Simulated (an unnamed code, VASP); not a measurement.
**TiSe2: VASP beside the unnamed code**

One calculation is typed for both programs; each brings its own data sets and cutoff. How far apart do they land?

Method: plane waves, with VASP 6.6.1 beside it; band structure at PBE, in the unnamed code.

### Step 1. The starting structure

The structure is trigonal, space group P-3m1 (No. 164). The conventional cell has a = 3.536 Å, b = 3.536 Å, c = 6.004 Å, α = 90.00°, β = 90.00°, γ = 120.00°. Nearest to Se lie 3 Ti at 2.56 Å. Nearest to Ti lie 6 Se at 2.56 Å. Farther neighbours and most contacts between anions are not listed.

Coordinates:

```cif
data_structure
_symmetry_space_group_name_H-M 'P-3m1'
_symmetry_Int_Tables_number 164
_cell_length_a 3.5360
_cell_length_b 3.5360
_cell_length_c 6.0040
_cell_angle_alpha 90.000
_cell_angle_beta 90.000
_cell_angle_gamma 120.000
_cell_volume 65.01
loop_
_atom_site_label
_atom_site_type_symbol
_atom_site_symmetry_multiplicity
_atom_site_Wyckoff_symbol
_atom_site_fract_x
_atom_site_fract_y
_atom_site_fract_z
_atom_site_occupancy
Se1 Se 2 d 0.66667 0.33333 0.74317 1
Ti1 Ti 1 a 0.00000 0.00000 0.00000 1
```

### Step 2. VASP: band structure, PBE

A single point gives forces, pressure and levels at one fixed geometry, so differences don't come from the geometry; what else differs is listed under the comparison.

Lines of VASP's logs that name or quote its potential files are left out.

Input file INCAR:

```
SYSTEM = TiSe2
PREC = Accurate
ENCUT = 410
EDIFF = 1E-08
NELM = 100
ISMEAR = 0
SIGMA = 0.01
LREAL = .FALSE.
ALGO = Normal
GGA = PE
NBANDS = 18
LORBIT = 11
LWAVE = .TRUE.
LCHARG = .FALSE.
KPAR = 4
```

Input file POSCAR:

```
TiSe2
1.0
    3.5360000000      0.0000000000      0.0000000000
   -1.7680000000      3.0622658278      0.0000000000
    0.0000000000      0.0000000000      6.0040000000
Se Ti
2 1
Direct
    0.6666666667      0.3333333333      0.7431652818
    0.3333333333      0.6666666667      0.2568347182
    0.0000000000      0.0000000000      0.0000000000
```

Input file KPOINTS:

```
Automatic mesh
0
Gamma
6 6 4
0 0 0
```

Input file KPOINTS_OPT:

```
Line mode
12
Line-mode
Reciprocal
  0.00000000   0.00000000   0.00000000 GAMMA
  0.50000000   0.00000000   0.00000000 M

  0.50000000   0.00000000   0.00000000 M
  0.33333333   0.33333333   0.00000000 K

  0.33333333   0.33333333   0.00000000 K
  0.00000000   0.00000000   0.00000000 GAMMA

  0.00000000   0.00000000   0.00000000 GAMMA
  0.00000000   0.00000000   0.50000000 A

  0.00000000   0.00000000   0.50000000 A
  0.50000000   0.00000000   0.50000000 L

  0.50000000   0.00000000   0.50000000 L
  0.33333333   0.33333333   0.50000000 H

  0.33333333   0.33333333   0.50000000 H
  0.00000000   0.00000000   0.50000000 A

  0.50000000   0.00000000   0.50000000 L
  0.50000000   0.00000000   0.00000000 M

  0.33333333   0.33333333   0.00000000 K
  0.33333333   0.33333333   0.50000000 H
```

PAW data sets: Se_GW and Ti_sv_GW (PBE family, release 64).

The run is started by

```console
mpirun -np 4 vasp_std
```

Numbers of over 12 decimals in the logs are rounded to 6 here.

Log:

```text
[banner, memory and clock lines left out]
running    4 mpi-ranks, on    1 nodes
 distrk:  each k-point on    1 cores,    4 groups
 distr:  one band on    1 cores,    1 groups

 POSCAR found type information on POSCAR SeTi
 POSCAR found :  2 types and       3 ions
 LDA part: xc-table for (Slater+PW92), standard interpolation
 POSCAR, INCAR and KPOINTS ok, starting setup
 FFT: planning ... GRIDC
 FFT: planning ... GRID_SOFT
 FFT: planning ... GRID
 WAVECAR not read
 entering main loop
       N       E                     dE             d eps       ncg     rms          rms(c)
DAV:   1     0.181673075140E+03    0.18167E+03   -0.10227E+04   946   0.106E+03
DAV:   2    -0.962333451535E+01   -0.19130E+03   -0.18546E+03  1376   0.450E+02
DAV:   3    -0.255879281339E+02   -0.15965E+02   -0.15327E+02  1432   0.124E+02
DAV:   4    -0.258913592557E+02   -0.30343E+00   -0.30218E+00  1280   0.146E+01
DAV:   5    -0.259039757756E+02   -0.12617E-01   -0.12599E-01  1464   0.340E+00    0.115E+01
DAV:   6    -0.220591199618E+02    0.38449E+01   -0.44352E+01  1372   0.626E+01    0.113E+01
DAV:   7    -0.208628596943E+02    0.11963E+01   -0.27374E+01  1606   0.634E+01    0.450E+00
DAV:   8    -0.206195526638E+02    0.24331E+00   -0.62385E+00  1432   0.252E+01    0.385E+00
DAV:   9    -0.203989084013E+02    0.22064E+00   -0.21592E+00  1518   0.175E+01    0.856E-01
DAV:  10    -0.203890866806E+02    0.98217E-02   -0.71339E-02  1350   0.201E+00    0.444E-01
DAV:  11    -0.203866436061E+02    0.24431E-02   -0.51105E-02  1520   0.248E+00    0.233E-01
DAV:  12    -0.203854768327E+02    0.11668E-02   -0.93857E-03  1504   0.103E+00    0.339E-02
DAV:  13    -0.203854754840E+02    0.13486E-05   -0.40546E-04  1446   0.195E-01    0.188E-02
DAV:  14    -0.203854678200E+02    0.76640E-05   -0.75237E-05  1456   0.901E-02    0.498E-03
DAV:  15    -0.203854690392E+02   -0.12192E-05   -0.11404E-05  1448   0.451E-02    0.510E-03
DAV:  16    -0.203854683753E+02    0.66388E-06   -0.12401E-06  1472   0.141E-02    0.215E-03
DAV:  17    -0.203854683437E+02    0.31650E-07   -0.75367E-07  1584   0.992E-03    0.434E-04
DAV:  18    -0.203854683547E+02   -0.11009E-07   -0.31744E-08   832   0.209E-03    0.597E-05
DAV:  19    -0.203854683524E+02    0.23056E-08   -0.40425E-09   650   0.121E-03
   1 F= -.20385468E+02 E0= -.20385254E+02  d E =-.428093E-03
 Start KPOINTS_OPT (optional k-point list driver)
k-point batch [1-24\108]
       N       E                     dE             ncg
DAV:   1    -0.189021299212E+04   -0.15564E+05      992
DAV:   2    -0.648950737021E+04   -0.45993E+04     1382
DAV:   3    -0.686695214718E+04   -0.37744E+03     1418
DAV:   4    -0.687770510122E+04   -0.10753E+02     1248
DAV:   5    -0.687817535318E+04   -0.47025E+00     1472
DAV:   6    -0.687818090492E+04   -0.55517E-02     1304
DAV:   7    -0.687818112153E+04   -0.21661E-03     1376
DAV:   8    -0.687818112409E+04   -0.25630E-05     1192
DAV:   9    -0.687818112416E+04   -0.71333E-07     1176
DAV:  10    -0.687818112416E+04   -0.45475E-09      968
[...]
k-point batch [97-108\108]
       N       E                     dE             ncg
DAV:   1     0.794777169834E+04   -0.11092E+05      488
DAV:   2     0.567273397929E+04   -0.22750E+04      682
DAV:   3     0.549081968876E+04   -0.18191E+03      694
DAV:   4     0.548725222984E+04   -0.35675E+01      656
DAV:   5     0.548713701187E+04   -0.11522E+00      662
DAV:   6     0.548713571144E+04   -0.13004E-02      600
DAV:   7     0.548713565713E+04   -0.54306E-04      664
DAV:   8     0.548713565670E+04   -0.43686E-06      584
DAV:   9     0.548713565669E+04   -0.96998E-08      528
 writing wavefunctions
```

Parts of OUTCAR (step 2):

```text
ion  position               nearest neighbor table
   1  0.667  0.333  0.743-   3 2.56   3 2.56   3 2.56
   2  0.333  0.667  0.257-   3 2.56   3 2.56   3 2.56
   3  0.000  0.000  0.000-   1 2.56   2 2.56   1 2.56   2 2.56   1 2.56   2 2.56

  LATTYP: Found a hexagonal cell.
 ALAT       =     3.5360000000
 C/A-ratio  =     1.6979638009

 Subroutine GETGRP returns: Found 12 space group operations
 (whereof 12 operations were pure point group operations)

The static configuration has the point symmetry D_3d.

 Found     24 irreducible k-points:

   k-points           NKPTS =     24   k-points in BZ     NKDIM =     24   number of bands    NBANDS=     18

   dimension x,y,z NGX =    24 NGY =   24 NGZ =   40
   dimension x,y,z NGXF=    48 NGYF=   48 NGZF=   80

   ENCUT  =  410.0 eV  30.13 Ry    5.49 a.u.   5.84  5.84  9.91*2*pi/ulx,y,z

   NELECT =      24.0000    total number of electrons

 k-points in reciprocal lattice and weights: Automatic mesh
   0.00000000  0.00000000  0.00000000       0.007
   0.16666667 -0.00000000  0.00000000       0.042
   0.33333333 -0.00000000  0.00000000       0.042
   0.50000000 -0.00000000  0.00000000       0.021
   0.16666667  0.16666667  0.00000000       0.042
   0.33333333  0.16666667  0.00000000       0.083
   0.33333333  0.33333333  0.00000000       0.014
   0.00000000  0.00000000  0.25000000       0.014
   0.16666667 -0.00000000  0.25000000       0.042
[...]
0.33333333  0.16666667  0.50000000       0.083
   0.33333333  0.33333333  0.50000000       0.014

 average (electrostatic) potential at core
       1 -53.2605       2 -53.2605       3 -99.9051

 E-fermi :   4.7961

 k-point     1 :       0.0000    0.0000    0.0000
  band No.  band energies     occupation
    ...
      5      -9.1684      2.00000
      6      -7.7435      2.00000
      7      -0.5673      2.00000
      8       2.5049      2.00000
      9       2.5049      2.00000
     10       4.9775      0.00000
     11       5.2475      0.00000
     12       5.2475      0.00000
     13       5.2610      0.00000
     14       5.2610      0.00000
    ...

 k-point     2 :       0.1667   -0.0000    0.0000
  band No.  band energies     occupation
    ...
      8       1.9074      2.00000
      9       2.5731      2.00000
     10       3.1625      2.00000
     11       4.2092      2.00000
     12       4.6541      2.00000
     13       5.2165      0.00000
     14       5.9471      0.00000
     15       6.0340      0.00000
     16       7.7351      0.00000
     17       8.0157      0.00000
    ...

 k-point     3 :       0.3333   -0.0000    0.0000
  band No.  band energies     occupation
    ...
      8       0.8918      2.00000
      9       1.3491      2.00000
     10       2.5980      2.00000
     11       3.2879      2.00000
     12       3.5501      2.00000
     13       4.9735      0.00000
     14       6.1441      0.00000
     15       6.3754      0.00000
     16       8.0816      0.00000
     17       8.2499      0.00000
    ...

  Total       -0.0203335     -0.0203335      0.6091198      0.0000000     -0.0000000      0.0000000
  in kB       -0.5011031     -0.5011031     15.0112721      0.0000000     -0.0000000      0.0000000
  external PRESSURE =       4.6696887 kB  Pullay stress =       0.0000000 kB

  energy-cutoff  :      410.00
  volume of cell :       65.01
      direct lattice vectors                 reciprocal lattice vectors
     3.536000000  0.000000000  0.000000000     0.282805430  0.163277791  0.000000000
    -1.768000000  3.062265828  0.000000000     0.000000000  0.326555582  0.000000000
     0.000000000  0.000000000  6.004000000     0.000000000  0.000000000  0.166555630

 POSITION                                       TOTAL-FORCE (eV/Angst)
 -----------------------------------------------------------------------------------
      1.76800      1.02076      4.46196        -0.000000     -0.000000      0.000141
     -0.00000      2.04151      1.54204         0.000000      0.000000     -0.000141
      0.00000      0.00000      0.00000         0.000000      0.000000      0.000000
 -----------------------------------------------------------------------------------
    total drift:                                0.000000      0.000000     -0.000000

  FREE ENERGIE OF THE ION-ELECTRON SYSTEM (eV)
  ---------------------------------------------------
  free  energy   TOTEN  =       -20.3854683524 eV

  energy  without entropy=      -20.3850402593  energy(sigma->0) =      -20.38525431

 total charge
# of ion       s       p       d       f       tot
--------------------------------------------------
    1        1.464   2.317   0.035   0.000   3.816
    2        1.464   2.317   0.035   0.000   3.816
    3        2.193   6.028   1.582   0.008   9.810
--------------------------------------------------
tot          5.120  10.663   1.651   0.008  17.442

[... 3 further parts left out ...]
```

This run has no spin polarisation, so a moment on Ti, if there is one, isn't seen. The k-mesh is coarse for a metal. LASPH is off, so gradient terms of the non-spherical density inside the spheres are left out; for open d or f shells this can shift gaps and moments.

### Step 3. The unnamed code: band structure, PBE

The unnamed code runs on its default PAW (the set named soft_2) files.

The same cell, functional, mesh and smearing now go to the unnamed code, which takes its cutoff from its data sets.

Input file input.yaml:

```yaml
crystal:
  lattice:
    - [3.536, 0.0, 0.0]
    - [-1.768, 3.0622658278, 0.0]
    - [0.0, 0.0, 6.004]
  atoms:
    - { symbol: Se, position: [0.6666666667, 0.3333333333, 0.7431652818] }
    - { symbol: Se, position: [0.3333333333, 0.6666666667, 0.2568347182] }
    - { symbol: Ti, position: [0.0, 0.0, 0.0] }
hamiltonian:
  xc: pbe
  pseudopotentials: { kind: paw }
kpoints:
  mp_grid: { grid: [6, 6, 4] }
  band_path:
    path:
      - [0.0, 0.0, 0.0]
      - [0.13636, 0.0, 0.0]
      - [0.31818, 0.0, 0.0]
      - [0.5, 0.0, 0.0]
      - [0.4697, 0.06061, 0.0]
      - [0.40909, 0.18182, 0.0]
      - [0.34848, 0.30303, 0.0]
      - [0.30303, 0.30303, 0.0]
      - [0.18182, 0.18182, 0.0]
      - [0.06061, 0.06061, 0.0]
      - [0.0, 0.0, 0.0]
      - [0.0, 0.0, 0.18182]
      - [0.0, 0.0, 0.36364]
      - [0.0, 0.0, 0.5]
      - [0.13636, 0.0, 0.5]
      - [0.31818, 0.0, 0.5]
      - [0.5, 0.0, 0.5]
      - [0.4697, 0.06061, 0.5]
      - [0.40909, 0.18182, 0.5]
      - [0.34848, 0.30303, 0.5]
      - [0.30303, 0.30303, 0.5]
      - [0.18182, 0.18182, 0.5]
      - [0.06061, 0.06061, 0.5]
      - [0.5, 0.0, 0.5]
      - [0.5, 0.0, 0.31818]
      - [0.5, 0.0, 0.13636]
      - [0.5, 0.0, 0.0]
      - [0.33333, 0.33333, 0.13636]
      - [0.33333, 0.33333, 0.31818]
      - [0.33333, 0.33333, 0.5]
    npoints: 1
scf:
  occupations: { method: gaussian, width: 0.01 }
  n_extra_bands: 7
output:
  forces: true
  stress: true
  eigenvalues: true
```

The run is started by

```console
dft run input.yaml --threads 2 --pin off --max-ram 4608MiB --backend cpu --events-out ev --progress --plain --runs-dir out
```

Log:

```text
scf.n_extra_bands = 7 over 22 filled bands (N_el = 44.0): the run solves 29 bands
Engine: dft, aarch64-unknown-linux-gnu
Pseudopotentials: kind: paw
Pseudopotential: Se, paw, valence charge 16, recommended cutoff 420 eV (normal), Se.paw
Pseudopotential: Ti, paw, valence charge 12, recommended cutoff 420 eV (normal), Ti.paw
Functional definition: PBE
  parameter kappa = 0.804
  parameter beta = 0.066725
  exchange = pbe_x(kappa = kappa, mu = beta*pi^2/3)
  correlation = pbe_c(beta = beta)
Crystal: 3 atoms, lattice volume = 65.012 Å³
Basis set: ecut = 420 eV, 1287 PW (Γ), exchange–correlation on 48×48×90 points (8 copies of the dense FFT grid, shifted against one another)
Bands: 29, of which v1, the nominal top of the filled ones, is band 22 counted from 1 (21 counted from 0)
Symmetry: 12 space group operations
Space group: P-3m1 (ITA 164), of the structure as read, at distance tolerance 4.0e-5 Å
k-points: 24 of 144
Non-local potential: Se, projectors of the file, l = 0: 2, l = 1: 2, l = 2: 3, l = 3: 1
Non-local potential: Ti, projectors of the file, l = 0: 3, l = 1: 2, l = 2: 3, l = 3: 1
PAW form: soft (Blöchl's): semilocal exchange-correlation on the pseudo side does not see the compensation charge
PAW one-centre angular grid: Se, 590 points (default); XC on 64 Gauss nodes
PAW one-centre angular grid: Ti, 590 points (default); XC on 64 Gauss nodes
Initial density: superposition of atomic densities (neutral atoms: chi_scale 0, normalization atom), corrected by the library's trained network
Initial wavefunctions: pseudopotential atomic-orbital guess
Functional: x = pbe(κ = 0.804, μ = 0.219515), c = pbe(β = 0.066725)
SCF iter   1: F=—  HF=-13441.156759 eV  |F-HF|=—  |Δ(HF+E_count)|=         —  Δρ=2.30e-3  dr2=7.25e-3  ethr=1.77e-3  ⟨swp⟩=6.1  Hψ=2651  notcnv=0
preconditioner: auto → LDOS  [insulator: Δε(μ)=0.010 eV  Ē_g=8.613 eV  σ=0.010 eV  W_gap=0.53  n_scr=22 (ndim 8)  ℏωp=18.4 eV  f_vac=0.030  D(μ)=7.23/eV (n_scr^D=98)  ε∞_Penn≈5.6  β→1.0]
SCF iter   2: F=—  HF=-13441.157043 eV  |F-HF|=—  |Δ(HF+E_count)|=   2.83e-4  Δρ=1.06e-3  dr2=8.46e-4  ethr=1.65e-5  ⟨swp⟩=2.0  Hψ=1116  notcnv=0  defer=49
SCF iter   3: F=—  HF=-13441.157044 eV  |F-HF|=—  |Δ(HF+E_count)|=   9.70e-7  Δρ=7.12e-4  dr2=7.39e-4  ethr=1.92e-6  ⟨swp⟩=2.0  Hψ=970  notcnv=0  defer=49
SCF iter   4: F=—  HF=-13441.156970 eV  |F-HF|=—  |Δ(HF+E_count)|=   7.32e-5  Δρ=2.54e-4  dr2=7.50e-5  ethr=1.68e-6  ⟨swp⟩=2.0  Hψ=1109  notcnv=0  defer=49
SCF iter   5: F=—  HF=-13441.156966 eV  |F-HF|=—  |Δ(HF+E_count)|=   4.78e-6  Δρ=1.33e-4  dr2=1.62e-5  ethr=1.71e-7  ⟨swp⟩=2.0  Hψ=1139  notcnv=0  defer=49
SCF iter   6: F=—  HF=-13441.156965 eV  |F-HF|=—  |Δ(HF+E_count)|=   8.59e-7  Δρ=2.16e-5  dr2=1.90e-7  ethr=3.68e-8  ⟨swp⟩=2.2  Hψ=896  notcnv=0  defer=49
SCF iter   7: F=-13441.156965 eV  HF=-13441.156965 eV  |F-HF|=2.97e-9  |Δ(HF+E_count)|=   3.66e-7  Δρ=6.22e-6  dr2=2.47e-8  ethr=2.27e-10  ⟨swp⟩=7.9  Hψ=3008  notcnv=0
SCF 1 converged in 7 iterations: F = -13441.156965 eV  dr2 = 2.47e-8
  greatest PAW one-centre occupation: 1.000 electrons in one spin orbital (limit 2), on the Se atom at site 1 (counted from 0), in its partial waves of l = 2
NSCF: frozen V_eff on 30 k-points
SCF converged after 7 iterations
Free energy (F): -13441.156965 eV
Harris-Foulkes:  -13441.156965 eV  (|F-HF|=2.97e-9)
Internal energy: -13441.156564 eV  (E = F + TS)
E sigma→0 (E₀):  -13441.156765 eV
Entropy (-TS):   -0.000401 eV (-0.134 meV/atom)
Fermi energy:    9.679972 eV
--- Per-component energies (eV) ---
  E_band       = -922.154457
  E_kinetic    = 509.216653
  E_local      = -5755.905700  (includes V_loc(G=0)·N_el)
  E_nonlocal   = -1184.969052
  E_hartree    = 2780.064479
  E_xc         = -306.896170
  E_vxc        = -319.648567  (∫ρ·V_xc dr)
  E_paw        = -4869.009104  (= ΣΔE_a)
  E_vpaw       = 269.023931  (= ΣTr[D̂ρ^β])
  E_aug_tail   = -0.001083  (compensation charges beyond the density's cutoff)
  E_ewald      = -4613.656587
  E_smearing   = -0.000401  (= −TS)
  E_closure    = 0.000000  (closes the sum)
  Σ components = -13441.156965   (vs F -13441.156965, Δ=0.00e0)
--- Forces (eV/Å), atoms counted from 1 ---
  atom   1  Se    -0.00000000     0.00000000     0.01052641
  atom   2  Se    -0.00000000    -0.00000000    -0.01052641
  atom   3  Ti    -0.00000000    -0.00000000     0.00000000
  max |Σ_I F_I| component: 4.63e-18 eV/Å
--- Stress (GPa, compression-positive) ---
        0.485539      -0.000000      -0.000000
       -0.000000       0.485539      -0.000000
       -0.000000      -0.000000       2.038520
  P = ⅓ Tr σ = 1.0032 GPa (10.032 kbar)
--- Band table (eV; the first three rows and the last of 24) ---
  k-point 0: bands = [... 18 lower, 7.3852, 9.8543, 10.1313, 10.1313, 10.1405, 10.1405, 10.2942, 12.9394, ... 3 higher]
  k-point 1: bands = [... 18 lower, 7.4136, 8.4870, 10.0205, 10.0205, 10.1268, 10.1268, 10.7536, 13.1068, ... 3 higher]
  k-point 2: bands = [... 18 lower, 7.4433, 7.4433, 9.9122, 9.9122, 10.1172, 10.1172, 10.8688, 13.2715, ... 3 higher]
  k-point 23: bands = [... 18 lower, 5.8768, 6.5178, 7.5900, 7.5900, 10.7887, 10.9158, 10.9158, 13.0587, ... 3 higher]
```

Run time: 3.7 s. Hardware: 2 threads of Arm Neoverse N1, shared host; peak memory 0.35 GiB.

### Step 4. Side by side

Known differences besides the potentials themselves: the data sets hold 44 valence electrons in the unnamed code (default PAW (the set named soft_2) files) and 24 in VASP; the cutoff is 420 eV in the unnamed code and 410 eV in VASP; VASP leaves aspherical gradient terms in its spheres out (LASPH is not set), the unnamed code keeps them. Total energies have different zeros and are not compared.

At this near-relaxed geometry the largest component of a force difference is 10 meV/Å. Levels from 3 eV below to 2 eV above the Fermi level differ by 4 meV r.m.s. and 8 meV at most; each VASP level is matched to the nearest of the unnamed code, which flatters the figure a little. Not compared: the pressure (VASP's GW data sets at this cutoff don't carry it).

### Step 5. What came out

```
r.m.s. difference of levels near the Fermi level (band structure, PBE) : 3.8 meV
```

In words: The r.m.s. difference of levels near the Fermi level is 3.8 meV (band structure, PBE), within the 80 meV picked in this series as the mark of a large difference. Such differences can come from data sets, numerical settings and the points named under the comparisons, not from the functional's error against experiment.

[Lines on the potential files, build, host, timing and source positions are cut from VASP's logs without a mark.]

[Logs are printed without paths, hosts, clocks, repeated set-up lines and the standing remarks that a program may print on its own settings, such as how far it seeks lower states.]

[Hosts, paths, dates, database ids (printed as entryN), source tags and the programs' standing remarks are cut or masked in the printed files.]
